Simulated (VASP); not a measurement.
# TiPd (R3m) in VASP: a series of runs

The runs below take TiPd through single point, with r2SCAN.

Program: VASP 6.6.1. These are calculated values, not measurements. Logs are shortened: lines on timing, memory, paths and dates and some standing lists are left out, and cuts for length are marked.

## Step 1: The cell of the first run

Symmetry: R3m, No. 160, trigonal system. The conventional cell has a = 4.497 Å, b = 4.497 Å, c = 5.508 Å, α = 90.00°, β = 90.00°, γ = 120.00°. Ti (site symmetry 3m) has 8 Pd at 2.72 to 2.79 Å and 6 Ti at 3.18 Å within 3.6 Å. Within 3.6 Å of Pd (site symmetry 3m) lie 8 Ti at 2.72 to 2.79 Å and 6 Pd at 3.18 Å.

## Step 2: Single point, r2SCAN

POSCAR reads:

```
TiPd
1.0
    3.1800000000      0.0000000000      0.0000000000
    0.0000000000      3.1800000000      0.0000000000
    0.0000000000      0.0000000000      3.1800000000
Ti Pd
1 1
Direct
    0.4931916242      0.4931916242      0.4931916242
    0.0000000000      0.0000000000      0.0000000000
```

INCAR.step1 reads:

```
SYSTEM = TiPd
PREC = Accurate ; ENCUT = 550
ISMEAR = 0 ; SIGMA = 0.15
LREAL = .False. ; LASPH = .True.
NELM = 120 ; NBANDS = 18
GGA = PE ; ALGO = Normal
EDIFF = 1E-5 ; LWAVE = .True.
LCHARG = .False. ; GGA_COMPAT = .False.
```

INCAR.step2 reads:

```
SYSTEM = TiPd
PREC = Accurate ; ENCUT = 550
EDIFF = 1E-6 ; ISMEAR = 0
SIGMA = 0.15 ; LREAL = .False.
LASPH = .True. ; NELM = 120
ALGO = Normal ; ISIF = 2
LWAVE = .False. ; LCHARG = .False.
METAGGA = R2SCAN ; LMIXTAU = .True.
NBANDS = 18 ; ISTART = 1
GGA_COMPAT = .False.
```

KPOINTS reads:

```
regular mesh
0
Gamma
  16 16 16
  0 0 0
```

Potentials or basis: VASP PAW PBE potentials, release 64 (Ti_sv, Pd).

Launch:

```
cat potpaw_PBE.64/Ti_sv/POTCAR potpaw_PBE.64/Pd/POTCAR > POTCAR
cp INCAR.step1 INCAR
mpirun -np 1 vasp_std > vasp.out
cp INCAR.step2 INCAR
mpirun -np 1 vasp_std > vasp.out
```

OUTCAR:

```text
SYSTEM = TiPd
   PREC = Accurate
   ENCUT = 550
   EDIFF = 1E-6
   ISMEAR = 0
   LREAL = .False.
   LASPH = .True.
   NELM = 120
   ISIF = 2
   METAGGA = R2SCAN
   ISTART = 1

 ion  position               nearest neighbor table
   1  0.493  0.493  0.493-   2 2.72   2 2.74   2 2.74   2 2.74   2 2.77   2 2.77   2 2.77   2 2.79

   2  0.000  0.000  0.000-   1 2.72   1 2.74   1 2.74   1 2.74   1 2.77   1 2.77   1 2.77   1 2.79

  LATTYP: Found a simple cubic cell.
 ALAT       =     3.1800000000

  Lattice vectors:

 A1 = (   3.1800000000,   0.0000000000,   0.0000000000)
 A2 = (   0.0000000000,   3.1800000000,   0.0000000000)
 A3 = (   0.0000000000,   0.0000000000,   3.1800000000)

Analysis of symmetry for initial positions (statically):
=====================================================================
 Subroutine PRICEL returns:
 Original cell was already a primitive cell.

 Routine SETGRP: Setting up the symmetry group for a
 simple cubic supercell.

 Subroutine GETGRP returns: Found  6 space group operations
 (whereof  6 operations were pure point group operations)
 out of a pool of 48 trial point group operations.

The static configuration has the point symmetry C_3v.

Analysis of symmetry for dynamics (positions and initial velocities):
=====================================================================
 Subroutine PRICEL returns:
 Original cell was already a primitive cell.

 Routine SETGRP: Setting up the symmetry group for a
 simple cubic supercell.

 Subroutine GETGRP returns: Found  6 space group operations
 (whereof  6 operations were pure point group operations)
 out of a pool of 48 trial point group operations.

The dynamic configuration has the point symmetry C_3v.

 Subroutine INISYM returns: Found  6 space group operations
 (whereof  6 operations are pure point group operations),
 and found     1 'primitive' translations

----------------------------------------------------------------------------------------

                                     Primitive cell

  volume of cell :      32.1574

  direct lattice vectors                    reciprocal lattice vectors
     3.180000000  0.000000000  0.000000000     0.314465409  0.000000000  0.000000000
     0.000000000  3.180000000  0.000000000     0.000000000  0.314465409  0.000000000
     0.000000000  0.000000000  3.180000000     0.000000000  0.000000000  0.314465409

  length of vectors
     3.180000000  3.180000000  3.180000000     0.314465409  0.314465409  0.314465409

  position of ions in fractional coordinates (direct lattice)
     0.493191624  0.493191624  0.493191624
     0.000000000  0.000000000  0.000000000

  ion indices of the primitive-cell ions
   primitive index   ion index
                 1           1
                 2           2

----------------------------------------------------------------------------------------

 KPOINTS: regular mesh

Automatic generation of k-mesh.
 Grid dimensions read from file:
 generate k-points for:   16   16   16

 Generating k-lattice:

  Cartesian coordinates                     Fractional coordinates (reciprocal lattice)
     0.019654088  0.000000000  0.000000000     0.062500000  0.000000000  0.000000000
     0.000000000  0.019654088  0.000000000     0.000000000  0.062500000  0.000000000
     0.000000000  0.000000000  0.019654088     0.000000000  0.000000000  0.062500000

  Length of vectors
     0.019654088  0.019654088  0.019654088

  Shift w.r.t. Gamma in fractional coordinates (k-lattice)
     0.000000000  0.000000000  0.000000000

 Subroutine IBZKPT returns following result:
 ===========================================

 Found    417 irreducible k-points:

 Following reciprocal coordinates:
            Coordinates               Weight
  0.000000  0.000000  0.000000      1.000000
  0.062500  0.000000  0.000000      6.000000
  0.125000  0.000000  0.000000      6.000000
  0.187500  0.000000  0.000000      6.000000
  0.250000  0.000000  0.000000      6.000000
  0.312500  0.000000  0.000000      6.000000
[... 16 lines left out ...]
 -0.062500  0.437500  0.000000     12.000000
  0.500000  0.062500  0.000000     12.000000
 [... further k-points ...]
   k-points           NKPTS =    417   k-points in BZ     NKDIM =    417   number of bands    NBANDS=     18
   number of dos      NEDOS =    301   number of ions     NIONS =      2
   total plane-waves  NPLWV =  13824
   dimension x,y,z NGX =    24 NGY =   24 NGZ =   24
   dimension x,y,z NGXF=    48 NGYF=   48 NGZF=   48
   ions per type =               1   1
   NGX,Y,Z   is equivalent  to a cutoff of  12.55, 12.55, 12.55 a.u.
   NGXF,Y,Z  is equivalent  to a cutoff of  25.09, 25.09, 25.09 a.u.
 SYSTEM =  TiPd
   PREC   = accura    normal or accurate (medium, high low for compatibility)
   ISTART =      1    job   : 0-new  1-cont  2-samecut
   ICHARG =      0    charge: 1-file 2-atom 10-const
   ISPIN  =      1    spin polarized calculation?
   LNONCOLLINEAR =      F non collinear calculations
   LSORBIT =      F    spin-orbit coupling
   LASPH  =      T    aspherical Exc in radial PAW
   ENCUT  =  550.0 eV  40.42 Ry    6.36 a.u.   6.08  6.08  6.08*2*pi/ulx,y,z
   NELM   =    120;   NELMIN=  2; NELMDL=  0     # of ELM steps
   EDIFF  = 0.1E-05   stopping-criterion for ELM
   LREAL  =      F    real-space projection
   EDIFFG = 0.1E-04   stopping-criterion for IOM
   NSW    =      0    number of steps for IOM
   IBRION =     -1    ionic relax: 0-MD 1-quasi-New 2-CG
   NFREE  =      0    steps in history (QN), initial steepest desc. (CG)
   ISIF   =      2    stress and relaxation
   ISYM   =      2    0-nonsym 1-usesym 2-fastsym
   POTIM  = 0.5000    time-step for ionic-motion
   TEBEG  =    0.0;   TEEND  =   0.0 temperature during run
   PSTRESS=    0.0 pullay stress
   NELECT =      22.0000    total number of electrons
   NUPDOWN=      -1.0000    fix difference up-down
   EMIN   =  10.00;   EMAX   =-10.00  energy-range for DOS
   EFERMI =   0.00;   METHOD = LEGACY
   ISMEAR =     0;   SIGMA  =   0.15  broadening in eV -4-tet -1-fermi 0-gaus
   EFERMI_NEDOS =   21; number of points for ismear=-14 and -15
   IALGO  =     38    algorithm
   IMIX   =      4    mixing-type and parameters
     AMIX     =   0.40;   BMIX     =  1.00
     AMIX_MAG =   1.60;   BMIX_MAG =  1.00
  volume/ion in A,a.u.               =      16.08       108.50
  Fermi-wavevector in a.u.,A,eV,Ry     =   1.442520  2.725968 28.311885  2.080865
  Thomas-Fermi vector in A             =   2.561031
   LORBIT       =      0    0 simple, 1 ext, 2 COOP (PROOUT), +10 PAW based schemes
   METAGGA = R2SCAN    functional components
   LHFCALC =     F    Hartree Fock is set to
   AEXX    =    0.0000 exact exchange contribution
   IVDW    =     0    specifies the selected vdW correction
   LEPSILON=     F    determine dielectric tensor
   LRPA    =     F    only Hartree local field effects (RPA)
 non-spin polarized calculation
 Gauss-broadening in eV      SIGMA  =   0.15
  energy-cutoff  :      550.00
  volume of cell :       32.16
 maximum number of plane-waves:       968
   NGX = 13   NGY = 13   NGZ = 13

 number of electron      21.9999999 magnetization

 Free energy of the ion-electron system (eV)
  ---------------------------------------------------
  ext. energy  EPLUGINS =         0.00000000
  ---------------------------------------------------
  free energy    TOTEN  =       -36.85054529 eV

  energy without entropy =      -36.81780611  energy(sigma->0) =      -36.83417570

 E-fermi :   9.6552     XC(G=0): -13.3083

 val. band max:        9.6542044596   @ k =   0.3125   0.3125   0.3125
 cond. band min:       9.6564877462   @ k =  -0.3125   0.3125   0.3125
 fundamental gap:      0.0022832865
 Fermi energy:         9.6551627403

 k-point     1 :       0.0000    0.0000    0.0000
  band No.  band energies     occupation
      1     -50.3777      2.00000
      2     -25.4815      2.00000
      3     -25.4810      2.00000
      4     -25.4810      2.00000
      5       1.9399      2.00000
      6       4.2738      2.00000
[... 10 lines left out ...]
     17      17.9442      0.00000
     18      17.9442      0.00000

 k-point     2 :       0.0625    0.0000    0.0000
  band No.  band energies     occupation
      1     -50.3771      2.00000
      2     -25.4874      2.00000
      3     -25.4810      2.00000
      4     -25.4806      2.00000
      5       2.0134      2.00000
      6       4.3010      2.00000
[... 10 lines left out ...]
     17      18.1331      0.00000
     18      18.1332      0.00000

 k-point     3 :       0.1250    0.0000    0.0000
  band No.  band energies     occupation
      1     -50.3755      2.00000
      2     -25.5053      2.00000
      3     -25.4799      2.00000
      4     -25.4796      2.00000
      5       2.2302      2.00000
      6       4.3806      2.00000
[... 10 lines left out ...]
     17      18.6618      0.00000
     18      18.6630      0.00000

 k-point     4 :       0.1875    0.0000    0.0000
  band No.  band energies     occupation
      1     -50.3730      2.00000
      2     -25.5319      2.00000
      3     -25.4784      2.00000
      4     -25.4781      2.00000
      5       2.5774      2.00000
      6       4.5064      2.00000
[... 375 lines left out ...]
      4     -25.4715      2.00000
      5       4.3972      2.00000
      6       5.1535      2.00000
[... 10 lines left out ...]
     17      22.9016      0.00000
     18      23.9156      0.00000

 k-point    23 :      -0.0625    0.4375    0.0000
  band No.  band energies     occupation
      1     -50.3627      2.00000
      2     -25.6372      2.00000
      3     -25.4777      2.00000
      4     -25.4715      2.00000
      5       4.3972      2.00000
      6       5.1535      2.00000
[... 10 lines left out ...]
     17      22.8931      0.00000
     18      23.9158      0.00000

 k-point    24 :       0.5000    0.0625    0.0000
  band No.  band energies     occupation
      1     -50.3621      2.00000
      2     -25.6433      2.00000
      3     -25.4774      2.00000
      4     -25.4711      2.00000
      5       4.5172      2.00000
      6       5.2002      2.00000
[... 10 lines left out ...]
     17      23.4859      0.00000
     18      24.3061      0.00000

 [... further k-points ...]

------------------------ aborting loop because EDIFF is reached ----------------------------------------

  FORCE on cell =-STRESS in cart. coord.  units (eV):
  Direction    XX          YY          ZZ          XY          YZ          ZX
  --------------------------------------------------------------------------------------
  -------------------------------------------------------------------------------------
  Total       -0.6104924     -0.6104924     -0.6104924      0.0020155      0.0020155      0.0020155
  in kB      -30.4165190    -30.4165190    -30.4165190      0.1004164      0.1004164      0.1004164
  external PRESSURE =     -30.4165190 kB  Pullay stress =       0.0000000 kB

 VOLUME and BASIS-vectors are now :
 -----------------------------------------------------------------------------
  energy-cutoff  :      550.00
  volume of cell :       32.16
      direct lattice vectors                 reciprocal lattice vectors
     3.180000000  0.000000000  0.000000000     0.314465409  0.000000000  0.000000000
     0.000000000  3.180000000  0.000000000     0.000000000  0.314465409  0.000000000
     0.000000000  0.000000000  3.180000000     0.000000000  0.000000000  0.314465409

 POSITION                                       TOTAL-FORCE (eV/Angst)
 -----------------------------------------------------------------------------------
      1.56835      1.56835      1.56835         0.067888      0.067888      0.067888
      0.00000      0.00000      0.00000        -0.067888     -0.067888     -0.067888
 -----------------------------------------------------------------------------------
    total drift:                                0.001724      0.001724      0.001720

  FREE ENERGIE OF THE ION-ELECTRON SYSTEM (eV)
  ---------------------------------------------------
  free  energy   TOTEN  =       -36.8505452909 eV

  energy  without entropy=      -36.8178061095  energy(sigma->0) =      -36.83417570
```

Run time: 12 min. Hardware: 1 thread of Oxide Virtual Turin-like, shared host; peak memory 0.34 GiB.

Results:

| Item | Value |
| --- | --- |
| Free energy | -36.8505 eV |
| Pressure | -3.0 GPa |
| Largest force | 0.118 eV/Å |
| Band gap on the k mesh | zero (bands 11 and 12 overlap by 2.29 eV) |

Forces in eV/Å, atoms in the order of the input:
```
Ti   0.068  0.068  0.068
Pd  -0.068 -0.068 -0.068
```

Caveat: the cell differs from its parent crystal (all Ti atoms moved +0.037 Å, as atom 1 towards its neighbour atom 2 (Pd) at 2.754 Å); the cell stands under tension; the PAW data sets were made with another functional, which shifts forces and pressure a little.

## Step 3: Single point, r2SCAN

POSCAR, as its differences from that of step 2:

```diff
@@ -8,3 +8,3 @@
 Direct
-    0.4931916242      0.4931916242      0.4931916242
+    0.4977305414      0.4977305414      0.4977305414
     0.0000000000      0.0000000000      0.0000000000
```

INCAR.step1 reads:

```
ALGO = Normal ; EDIFF = 1E-5
ENCUT = 550 ; GGA = PE
GGA_COMPAT = False ; ISMEAR = 0
LASPH = True ; LCHARG = False
LREAL = False ; LWAVE = True
NBANDS = 18 ; NELM = 120
PREC = Accurate ; SIGMA = 0.15
```

INCAR.step2 reads:

```
ALGO = Normal ; EDIFF = 1E-6
ENCUT = 550 ; GGA_COMPAT = False
ISIF = 2 ; ISMEAR = 0
ISTART = 1 ; LASPH = True
LCHARG = False ; LMIXTAU = True
LREAL = False ; LWAVE = False
METAGGA = R2SCAN ; NBANDS = 18
NELM = 120 ; PREC = Accurate
SIGMA = 0.15
```

KPOINTS reads:

```
k-points
0
Gamma
  16 16 16
```

Potentials or basis: VASP PAW PBE potentials, release 64 (Ti_sv, Pd).

Launch:

```
cat potpaw_PBE.64/Ti_sv/POTCAR potpaw_PBE.64/Pd/POTCAR > POTCAR
cp INCAR.step1 INCAR
mpirun -np 1 vasp_std > vasp.out
cp INCAR.step2 INCAR
mpirun -np 1 vasp_std > vasp.out
```

Wall time 15 min (1 thread of Oxide Virtual Turin-like, shared host); peak memory 0.34 GiB.

The run converged. Its results:

```yaml
Free_energy: -36.8526 eV
Pressure: -3.1 GPa
Largest_force: 0.040 eV/Å
Band_gap_on_the_k_mesh: zero (bands 11 and 12 overlap by 2.30 eV)
```

Forces on the atoms (eV/Å):
```
Ti   0.023  0.023  0.023
Pd  -0.023 -0.023 -0.023
```

Levels at points of the mesh, in eV from the Fermi level:
| k point | band 8 | band 9 | band 10 | band 11 | band 12 | band 13 | band 14 | band 15 |
| --- | --- | --- | --- | --- | --- | --- | --- | --- |
| (0.00, 0.00, 0.00) | -3.18 | -3.18 | -3.18 | 0.51 | 0.51 | 2.16 | 2.16 | 2.16 |
| (0.50, 0.00, 0.00) | -3.52 | -3.52 | -2.79 | -0.82 | -0.65 | 0.38 | 0.38 | 1.57 |
| (0.50, 0.50, 0.00) | -4.15 | -2.06 | -0.77 | 0.34 | 0.34 | 0.95 | 2.19 | 2.19 |
| (0.50, 0.50, 0.50) | -2.02 | -2.02 | -1.79 | -1.79 | -1.79 | 2.45 | 2.45 | 7.14 |

Caveat: the cell differs from its parent crystal (all Ti atoms moved +0.013 Å, as atom 1 towards its neighbour atom 2 (Pd) at 2.754 Å); the cell stands under tension; the PAW data sets were made with another functional, which shifts forces and pressure a little.
